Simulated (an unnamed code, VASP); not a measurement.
# HfO2 in two plane-wave programs, part 2 of 3

Wanted: the spread between two codes on one cell, functional and k mesh. The cell is taken from a series of runs on this material, whose earlier steps may have relaxed, scaled, displaced or heated it; both programs get it as it stands.

VASP 6.6.1 and the unnamed code.

So far: Set-up; VASP: zone-centre phonons, PBEsol, pair 1.

## (2) VASP: zone-centre phonons, PBEsol, pair 1 (continued)

Level of this step: PBEsol; plane waves and PAW (O, Hf_pv) (VASP).

Numbers of over 12 decimals in the logs are rounded to 6 here.

From OUTCAR (step 2):

```text
ion  position               nearest neighbor table
   1  0.250  0.250  0.250-   3 2.20   3 2.20   3 2.20   3 2.20
   2  0.750  0.750  0.750-   3 2.20   3 2.20   3 2.20   3 2.20
   3  0.000  0.000  0.000-   2 2.20   2 2.20   2 2.20   1 2.20   2 2.20   1 2.20   1 2.20   1 2.20

  LATTYP: Found a face centered cubic cell.
 ALAT       =     5.0779172182

 Subroutine GETGRP returns: Found 48 space group operations
 (whereof 48 operations were pure point group operations)

The static configuration has the point symmetry O_h .

 Found     29 irreducible k-points:

   k-points           NKPTS =     29   k-points in BZ     NKDIM =     29   number of bands    NBANDS=     17

   dimension x,y,z NGX =    30 NGY =   30 NGZ =   30
   dimension x,y,z NGXF=    60 NGYF=   60 NGZF=   60

   ENCUT  =  600.0 eV  44.10 Ry    6.64 a.u.   7.17  7.17  7.17*2*pi/ulx,y,z

   NELECT =      22.0000    total number of electrons

 k-points in reciprocal lattice and weights: Automatic mesh
   0.00000000  0.00000000  0.00000000       0.002
   0.12500000  0.00000000  0.00000000       0.016
   0.25000000  0.00000000  0.00000000       0.016
   0.37500000  0.00000000  0.00000000       0.016
   0.50000000  0.00000000  0.00000000       0.008
   0.12500000  0.12500000  0.00000000       0.012
   0.25000000  0.12500000  0.00000000       0.047
   0.37500000  0.12500000  0.00000000       0.047
   0.50000000  0.12500000  0.00000000       0.047
[...]
-0.37500000  0.50000000  0.12500000       0.023
  -0.25000000  0.50000000  0.25000000       0.012

 average (electrostatic) potential at core
       1 -69.6254       2 -69.6254       3 -37.1950

  Total       -1.8150222     -1.8150222     -1.8150222     -0.0000000      0.0000000     -0.0000000
  in kB      -88.8373666    -88.8373666    -88.8373666     -0.0000000      0.0000000     -0.0000000
  external PRESSURE =     -88.8373666 kB  Pullay stress =       0.0000000 kB

  energy-cutoff  :      600.00
  volume of cell :       32.73
      direct lattice vectors                 reciprocal lattice vectors
     0.000000000  2.538958609  2.538958609    -0.196931135  0.196931135  0.196931135
     2.538958609  0.000000000  2.538958609     0.196931135 -0.196931135  0.196931135
     2.538958609  2.538958609  0.000000000     0.196931135  0.196931135 -0.196931135

 POSITION                                       TOTAL-FORCE (eV/Angst)
 -----------------------------------------------------------------------------------
      1.26948      1.26948      1.26948         0.000000      0.000000      0.000000
      3.80844      3.80844      3.80844        -0.000000     -0.000000     -0.000000
      0.00000      0.00000      0.00000        -0.000000     -0.000000     -0.000000
 -----------------------------------------------------------------------------------
    total drift:                                0.000000     -0.000000      0.000000

 MACROSCOPIC STATIC DIELECTRIC TENSOR (including local field effects in DFT)
 ------------------------------------------------------
           5.337220     0.000000    -0.000000
          -0.000000     5.337220    -0.000000
          -0.000000     0.000000     5.337220
 ------------------------------------------------------

 PIEZOELECTRIC TENSOR (including local field effects)  for field in x, y, z        (C/m^2)
          XX          YY          ZZ          XY          YZ          ZX
  --------------------------------------------------------------------------------
  x     0.00000     0.00000     0.00000     0.00000     0.00000     0.00000
  y     0.00000     0.00000     0.00000     0.00000     0.00000     0.00000
  z     0.00000     0.00000     0.00000     0.00000     0.00000     0.00000

 BORN EFFECTIVE CHARGES (including local field effects) (in |e|, cummulative output)
 ---------------------------------------------------------------------------------
 ion    1
    1    -2.75850     0.00000     0.00000
    2     0.00000    -2.75850     0.00000
    3     0.00000     0.00000    -2.75850
 ion    2
    1    -2.75850     0.00000     0.00000
    2     0.00000    -2.75850     0.00000
    3     0.00000     0.00000    -2.75850
 ion    3
    1     5.51700     0.00000     0.00000
    2     0.00000     5.51700     0.00000
    3     0.00000     0.00000     5.51700

 Eigenvectors and eigenvalues of the dynamical matrix
 ----------------------------------------------------

   1 f  =   16.765077 THz   105.338088 2PiTHz  559.222789 cm-1    69.334758 meV
             X         Y         Z           dx          dy          dz
      1.269479  1.269479  1.269479    -0.028909    0.706118   -0.023698
      3.808438  3.808438  3.808438     0.028909   -0.706118    0.023698
      0.000000  0.000000  0.000000    -0.000000   -0.000000    0.000000

   2 f  =   16.765077 THz   105.338088 2PiTHz  559.222789 cm-1    69.334758 meV
             X         Y         Z           dx          dy          dz
      1.269479  1.269479  1.269479     0.704621    0.030551    0.050753
      3.808438  3.808438  3.808438    -0.704621   -0.030551   -0.050753
      0.000000  0.000000  0.000000    -0.000000    0.000000    0.000000

   3 f  =   16.765077 THz   105.338088 2PiTHz  559.222789 cm-1    69.334758 meV
             X         Y         Z           dx          dy          dz
      1.269479  1.269479  1.269479    -0.051706    0.021540    0.704885
      3.808438  3.808438  3.808438     0.051706   -0.021540   -0.704885
      0.000000  0.000000  0.000000     0.000000    0.000000    0.000000

   4 f  =    6.293465 THz    39.543008 2PiTHz  209.927400 cm-1    26.027669 meV
             X         Y         Z           dx          dy          dz
      1.269479  1.269479  1.269479     0.620006    0.198974   -0.000000
      3.808438  3.808438  3.808438     0.620006    0.198974    0.000000
      0.000000  0.000000  0.000000    -0.371230   -0.119136    0.000000

   5 f  =    6.293465 THz    39.543008 2PiTHz  209.927400 cm-1    26.027669 meV
             X         Y         Z           dx          dy          dz
      1.269479  1.269479  1.269479     0.198974   -0.620006   -0.000000
      3.808438  3.808438  3.808438     0.198974   -0.620006   -0.000000
      0.000000  0.000000  0.000000    -0.119136    0.371230    0.000000

   6 f  =    6.293465 THz    39.543008 2PiTHz  209.927400 cm-1    26.027669 meV
             X         Y         Z           dx          dy          dz
      1.269479  1.269479  1.269479    -0.000000    0.000000   -0.651151
      3.808438  3.808438  3.808438    -0.000000    0.000000   -0.651151
      0.000000  0.000000  0.000000    -0.000000    0.000000    0.389878

   7 f/i=    0.000184 THz     0.001158 2PiTHz    0.006147 cm-1     0.000762 meV
             X         Y         Z           dx          dy          dz
      1.269479  1.269479  1.269479     0.270305   -0.054201    0.000060
      3.808438  3.808438  3.808438     0.270305   -0.054201    0.000060
      0.000000  0.000000  0.000000     0.902894   -0.181047    0.000199

   8 f/i=    0.000184 THz     0.001158 2PiTHz    0.006147 cm-1     0.000762 meV
             X         Y         Z           dx          dy          dz
      1.269479  1.269479  1.269479     0.054187    0.270228   -0.006581
      3.808438  3.808438  3.808438     0.054187    0.270228   -0.006581
      0.000000  0.000000  0.000000     0.181000    0.902635   -0.021981

   9 f/i=    0.000184 THz     0.001158 2PiTHz    0.006147 cm-1     0.000762 meV
             X         Y         Z           dx          dy          dz
      1.269479  1.269479  1.269479     0.001235    0.006464    0.275607
      3.808438  3.808438  3.808438     0.001235    0.006464    0.275607
      0.000000  0.000000  0.000000     0.004126    0.021591    0.920604

 MACROSCOPIC STATIC DIELECTRIC TENSOR IONIC CONTRIBUTION
 ------------------------------------------------------
          38.264956    -0.000000     0.000000
          -0.000000    38.264956     0.000000
           0.000000     0.000000    38.264956
 ------------------------------------------------------

 ELASTIC MODULI CONTR FROM IONIC RELAXATION (kBar)
 Direction    XX          YY          ZZ          XY          YZ          ZX
 --------------------------------------------------------------------------------
 XX           0.0000      0.0000      0.0000      0.0000      0.0000      0.0000
 YY           0.0000      0.0000      0.0000      0.0000      0.0000      0.0000
 ZZ           0.0000      0.0000      0.0000      0.0000      0.0000      0.0000
 XY           0.0000      0.0000      0.0000   -202.6729      0.0000     -0.0000
 YZ           0.0000      0.0000      0.0000      0.0000   -202.6729     -0.0000
 ZX           0.0000      0.0000      0.0000     -0.0000     -0.0000   -202.6729
 --------------------------------------------------------------------------------

 PIEZOELECTRIC TENSOR IONIC CONTR  for field in x, y, z        (C/m^2)
          XX          YY          ZZ          XY          YZ          ZX
  --------------------------------------------------------------------------------
  x     0.00000     0.00000     0.00000     0.00000    -0.00000     0.00000
  y     0.00000     0.00000     0.00000    -0.00000     0.00000     0.00000
  z     0.00000     0.00000     0.00000     0.00000     0.00000     0.00000
```

## (3) the unnamed code: zone-centre phonons, PBEsol, pair 1

The unnamed code runs on its PAW soft_1 files.

The same cell, functional and mesh now go to the unnamed code, which takes its cutoff from its data sets.

File input.yaml:

```yaml
crystal:
  lattice:
    - [0.0, 2.5389586091, 2.5389586091]
    - [2.5389586091, 0.0, 2.5389586091]
    - [2.5389586091, 2.5389586091, 0.0]
  atoms:
    - { symbol: O, position: [0.25, 0.25, 0.25] }
    - { symbol: O, position: [0.75, 0.75, 0.75] }
    - { symbol: Hf, position: [0.0, 0.0, 0.0] }
kpoints:
  mp_grid: { grid: [8, 8, 8] }
hamiltonian:
  xc: pbesol
  pseudopotentials: { kind: paw, paw: { folder: soft_1 }, xc_functional: pbe }
scf:
  occupations: { method: fixed }
output:
  eigenvalues: true
phonons:
  method: dfpt
  dielectric: true
  rigid_motions: translations
```

Started as:

```sh
$ dft run input.yaml --threads 4 --pin off --max-ram 10240MiB --backend cpu --events-out ev --progress --plain --runs-dir out
```

The log of the run:

```text
Engine: dft, x86_64-unknown-linux-gnu
Pseudopotentials: kind: paw
Pseudopotential: O, paw, valence charge 6, recommended cutoff 420 eV (normal), soft_1/O.paw
Pseudopotential: Hf, paw, valence charge 26, recommended cutoff 420 eV (normal), soft_1/Hf.paw
Functional definition: PBEsol
  exchange = pbesol_x
  correlation = pbesol_c
Crystal: 3 atoms, lattice volume = 32.734 Å³
Basis set: ecut = 420 eV, 645 PW (Γ), exchange–correlation on 50×50×50 points (8 copies of the dense FFT grid, shifted against one another)
Bands: 23, of which v1, the nominal top of the filled ones, is band 19 counted from 1 (18 counted from 0)
Symmetry: 48 space group operations
k-points: 95 of 512 (irreducible under 4 space group operations, time reversal used)
Non-local potential: O, projectors of the file, l = 0: 2, l = 1: 2, l = 2: 1
Non-local potential: Hf, projectors of the file, l = 0: 3, l = 1: 2, l = 2: 2, l = 3: 3
PAW form: soft (Blöchl's): semilocal exchange-correlation on the pseudo side does not see the compensation charge
PAW frozen core: O, regenerated for the run's functional, and the local potential with it (the file was generated under x = pbe(κ = 0.804, μ = 0.219515), c = pbe(β = 0.066725))
PAW frozen core: Hf, regenerated for the run's functional, and the local potential with it (the file was generated under x = pbe(κ = 0.804, μ = 0.219515), c = pbe(β = 0.066725))
PAW one-centre angular grid: O, 110 points (default); XC on 64 Gauss nodes
PAW one-centre angular grid: Hf, 590 points (default); XC on 64 Gauss nodes
Initial density: superposition of atomic densities (chi_scale 0.1, normalization cell, long waves kept (reshape's long-wave potential 0.00 eV rms))
Initial wavefunctions: pseudopotential atomic-orbital guess
Functional: x = pbesol(κ = 0.804, μ = 0.123457), c = pbesol(β = 0.046)
SCF iter   1: F=—  HF=-16726.420135 eV  |F-HF|=—  |Δ(HF+E_count)|=         —  Δρ=9.04e-2  dr2=1.94e0  ethr=3.10e-3  ⟨swp⟩=4.1  Hψ=7192  notcnv=0  defer=187
preconditioner: auto → none  [insulator: Δε(μ)=2.964 eV  Ē_g=19.173 eV  n_scr=14 (ndim 8)  ℏωp=38.9 eV  f_vac=0.002  ε∞_Penn≈5.1]
SCF iter   2: F=—  HF=-16725.942806 eV  |F-HF|=—  |Δ(HF+E_count)|=   4.77e-1  Δρ=3.92e-2  dr2=4.53e-1  ethr=3.10e-3  ⟨swp⟩=2.2  Hψ=5143  notcnv=0  defer=158
SCF iter   3: F=—  HF=-16725.849944 eV  |F-HF|=—  |Δ(HF+E_count)|=   9.29e-2  Δρ=2.62e-2  dr2=1.14e-1  ethr=1.19e-3  ⟨swp⟩=2.0  Hψ=3793  notcnv=0  defer=190
SCF iter   4: F=—  HF=-16725.838032 eV  |F-HF|=—  |Δ(HF+E_count)|=   1.19e-2  Δρ=8.84e-3  dr2=1.16e-2  ethr=3.01e-4  ⟨swp⟩=2.1  Hψ=3128  notcnv=0  defer=190
SCF iter   5: F=—  HF=-16725.839943 eV  |F-HF|=—  |Δ(HF+E_count)|=   1.91e-3  Δρ=3.23e-3  dr2=1.28e-3  ethr=3.05e-5  ⟨swp⟩=2.0  Hψ=4276  notcnv=0  defer=190
SCF iter   6: F=—  HF=-16725.840092 eV  |F-HF|=—  |Δ(HF+E_count)|=   1.49e-4  Δρ=4.29e-4  dr2=2.18e-5  ethr=3.38e-6  ⟨swp⟩=2.0  Hψ=3628  notcnv=0  defer=190
SCF iter   7: F=—  HF=-16725.840102 eV  |F-HF|=—  |Δ(HF+E_count)|=   1.01e-5  Δρ=2.87e-5  dr2=1.75e-7  ethr=5.75e-8  ⟨swp⟩=2.4  Hψ=3683  notcnv=0
SCF iter   8: F=—  HF=-16725.840099 eV  |F-HF|=—  |Δ(HF+E_count)|=   3.54e-6  Δρ=3.72e-6  dr2=3.29e-9  ethr=4.59e-10  ⟨swp⟩=2.1  Hψ=3986  notcnv=0
SCF iter   9: F=—  HF=-16725.840099 eV  |F-HF|=—  |Δ(HF+E_count)|=   1.34e-9  Δρ=6.01e-7  dr2=7.33e-11  ethr=1.00e-12  ⟨swp⟩=7.5  Hψ=16684  notcnv=0
SCF iter  10: F=-16725.840099 eV  HF=-16725.840099 eV  |F-HF|=3.64e-12  |Δ(HF+E_count)|=  2.91e-11  Δρ=1.72e-7  dr2=5.33e-12  ethr=1.00e-12  ⟨swp⟩=5.9  Hψ=10798  notcnv=0
SCF 1 converged in 10 iterations: F = -16725.840099 eV  dr2 = 5.33e-12
  greatest PAW one-centre occupation: 0.999 electrons in one spin orbital (limit 2), on the Hf atom at site 2 (counted from 0), in its partial waves of l = 3
DFPT response loops at Γ: preconditioner auto → none (the input reference at scf.mixing.eps_inf says where Resta's filter doesn't serve); β = 0.50; Broyden in place of MSR1
SCF converged after 10 iterations
Free energy (F): -16725.840099 eV
Harris-Foulkes:  -16725.840099 eV  (|F-HF|=3.64e-12)
Internal energy: -16725.840099 eV  (E = F + TS)
E sigma→0 (E₀):  -16725.840099 eV
Fermi energy:    14.586395 eV
--- Per-component energies (eV) ---
  E_band       = -1.961698
  E_kinetic    = 740.768738
  E_local      = -6993.829950  (includes V_loc(G=0)·N_el)
  E_nonlocal   = 176.032440
  E_hartree    = 3330.806976
  E_xc         = -405.512961
  E_vxc        = -435.590069  (∫ρ·V_xc dr)
  E_paw        = -7892.118700  (= ΣΔE_a)
  E_vpaw       = -150.958826  (= ΣTr[D̂ρ^β])
  E_aug_tail   = 0.001808  (compensation charges beyond the density's cutoff)
  E_ewald      = -5683.310081
  E_core_change = 1.321632  (= ΣΔE_core)
  E_smearing   = -0.000000  (= −TS)
  E_closure    = 0.000000  (closes the sum)
  Σ components = -16725.840099   (vs F -16725.840099, Δ=0.00e0)
--- Band table (eV; the first three rows and the last of 95) ---
  k-point 0: bands = [... 15 lower, 9.1619, 13.9614, 13.9614, 13.9614, 18.3544, 18.3544, 20.1409, 24.9448]
  k-point 1: bands = [... 15 lower, 9.5960, 13.4908, 13.6693, 13.6693, 18.6480, 18.6480, 20.7587, 24.2305]
  k-point 2: bands = [... 15 lower, 10.5893, 12.5621, 13.1403, 13.1403, 19.0833, 19.0833, 21.4286, 23.6711]
  k-point 94: bands = [... 15 lower, 11.9729, 11.9729, 13.1318, 14.3767, 19.2845, 19.6320, 21.5774, 21.5774]
--- Phonons (Γ-DFPT): 2 representative perturbations + reference, on 95 of 512 k-points (Σ response iterations 9) ---
  k mesh reduced under 4 symmetry operations, with k and −k counted as one. Each operation leaves every solved perturbation unchanged. A smaller set is not considered because the run solves the response to a homogeneous field
  ASR residual: 7.144e-5 → 0.000e0 eV/Å²; symmetrization residual: 6.661e-7 eV/Å²
  ASR residual per site (eV/Å²): 3.74e-5 3.74e-5 7.14e-5
  Γ frequencies (cm⁻¹): 0.00 0.00 0.00 215.62 215.62 215.62 563.05 563.05 563.05
  ε∞ (high-frequency dielectric tensor):
        5.389746    -0.000000     0.000000
        0.000000     5.389746     0.000000
        0.000000     0.000000     5.389746
  ε⁰ (static dielectric tensor: ions relaxed, cell fixed):
       42.165561    -0.000000    -0.000000
       -0.000000    42.165561    -0.000000
       -0.000000    -0.000000    42.165561
  ε⁰ − ε∞ (ionic part):
       36.775815    -0.000000    -0.000000
       -0.000000    36.775815    -0.000000
       -0.000000    -0.000000    36.775815
  softest optical mode at Γ: 215.62 cm⁻¹; the repairs (sum rule, projections) moved no ω² at Γ by more than (0.86 cm⁻¹)²
  Born effective charges Z* (e; rows j = field, columns β = displacement):
    site 0:
        -2.77766    0.00000   -0.00000
        -0.00000   -2.77766    0.00000
        -0.00000    0.00000   -2.77766
    site 1:
        -2.77766    0.00000   -0.00000
        -0.00000   -2.77766   -0.00000
         0.00000    0.00000   -2.77766
    site 2:
         5.55531   -0.00000    0.00000
         0.00000    5.55531    0.00000
        -0.00000   -0.00000    5.55531
  Z* charge neutrality: 3.102e-5 e pre-enforcement
  k-mesh period / interband length: 28.7 Å / 1.38 Å = 20.82 at k = (0.0000, 0.0000, 0.0000), direct gap 4.393 eV — 14 or more, which is no proof of convergence
  optical modes at Γ without the LO–TO term, one row a degenerate level:
      ω (cm⁻¹)  modes    IR ((D/Å)²/amu)
        215.62      3            78.7214
        563.05      3             0.0000
  optical modes at Γ + LO–TO along q̂ = [1.0000, 0.0000, 0.0000]:
      ω (cm⁻¹)  modes    IR ((D/Å)²/amu)
        215.62      2            52.4809
        563.05      3             0.0000
        603.09      1            26.2405
  optical modes at Γ + LO–TO along q̂ = [0.0000, 1.0000, 0.0000]:
      ω (cm⁻¹)  modes    IR ((D/Å)²/amu)
        215.62      2            52.4809
        563.05      3             0.0000
        603.09      1            26.2405
  optical modes at Γ + LO–TO along q̂ = [0.0000, 0.0000, 1.0000]:
      ω (cm⁻¹)  modes    IR ((D/Å)²/amu)
        215.62      2            52.4809
        563.05      3             0.0000
        603.09      1            26.2405
```

Elapsed: 12 s, on 4 threads of AMD EPYC 7B13 (Zen 3), shared host; peak memory 0.63 GiB.

Reading the cycles: dr2 is the Hartree energy of the density residual (eV), the measure of convergence; HF is the Harris–Foulkes estimate of the energy, which meets the free energy F at convergence.

## (4) Side by side

Known differences besides the potentials themselves: fixed occupations in the unnamed code, narrow Gaussian smearing in VASP; the data sets hold 38 valence electrons in the unnamed code (on its PAW soft_1 files) and 22 in VASP; the cutoff is 420 eV in the unnamed code and 600 eV in VASP; the unnamed code makes its cores anew for this functional, VASP keeps those of its PBE data sets. Total energies have different zeros and are not compared.

The two programs side by side:

```csv
quantity,unnamed code,VASP,difference
ε∞ xx,5.39,5.34,+0.98 %
ε∞ yy,5.39,5.34,+0.98 %
ε∞ zz,5.39,5.34,+0.98 %
Born charge of O1 (mean of the diagonal) (e),-2.78,-2.76,-0.02
Born charge of Hf3 (mean of the diagonal) (e),5.56,5.52,+0.04
optical mode 1 to 3 (cm⁻¹),215.6,209.9,+2.71 %
optical mode 4 to 6 (cm⁻¹),563.0,559.2,+0.68 %
```

Modes are paired by rising frequency, not by their patterns, so a pair may set unlike modes beside each other; they are those without the splitting of longitudinal modes.

## (5) the unnamed code: zone-centre phonons, PBEsol, pair 2

Second derivatives magnify differences that forces hide, and they need a tight electronic threshold. The cell compared in this pair holds 33.38 Å³, against 32.73 Å³ for the pair before.

The cell is taken from a series of runs on this material, whose earlier steps may have relaxed, scaled, displaced or heated it; both programs get it as it stands.

input.yaml, as its differences from that of step 3:

```diff
@@ -2,5 +2,5 @@
   lattice:
-    - [0.0, 2.5389586091, 2.5389586091]
-    - [2.5389586091, 0.0, 2.5389586091]
-    - [2.5389586091, 2.5389586091, 0.0]
+    - [0.0, 2.5554458153, 2.5554458153]
+    - [2.5554458153, 0.0, 2.5554458153]
+    - [2.5554458153, 2.5554458153, 0.0]
   atoms:
```

The log of the run:

```text
[...]
Crystal: 3 atoms, lattice volume = 33.376 Å³
Basis set: ecut = 420 eV, 645 PW (Γ), exchange–correlation on 50×50×50 points (8 copies of the dense FFT grid, shifted against one another)
Bands: 23, of which v1, the nominal top of the filled ones, is band 19 counted from 1 (18 counted from 0)
Symmetry: 48 space group operations
k-points: 95 of 512 (irreducible under 4 space group operations, time reversal used)
[...]
optical modes at Γ + LO–TO along q̂ = [1.0000, 0.0000, 0.0000]:
      ω (cm⁻¹)  modes    IR ((D/Å)²/amu)
[...]
optical modes at Γ + LO–TO along q̂ = [0.0000, 1.0000, 0.0000]:
      ω (cm⁻¹)  modes    IR ((D/Å)²/amu)
[...]
589.50      1            26.1768
  optical modes at Γ + LO–TO along q̂ = [0.0000, 0.0000, 1.0000]:
      ω (cm⁻¹)  modes    IR ((D/Å)²/amu)
        194.62      2            52.3536
        546.59      3             0.0000
        589.50      1            26.1768
[key lines of the parts left out:]
SCF converged after 10 iterations
Free energy (F): -16725.811140 eV
Fermi energy:    14.219006 eV
```

It took 10 s on 4 threads of AMD EPYC 7B13 (Zen 3), shared host; peak memory 0.64 GiB.

(Part 2 of 3 ends here.)

[Lines on the potential files, build, host, timing and source positions are cut from VASP's logs without a mark.]

[Logs are printed without paths, hosts, clocks, repeated set-up lines and the standing remarks that a program may print on its own settings, such as how far it seeks lower states.]

[Hosts, paths, dates, database ids (printed as entryN), source tags and the programs' standing remarks are cut or masked in the printed files.]

[VASP runs that did not converge can be left out without a line of their own.]
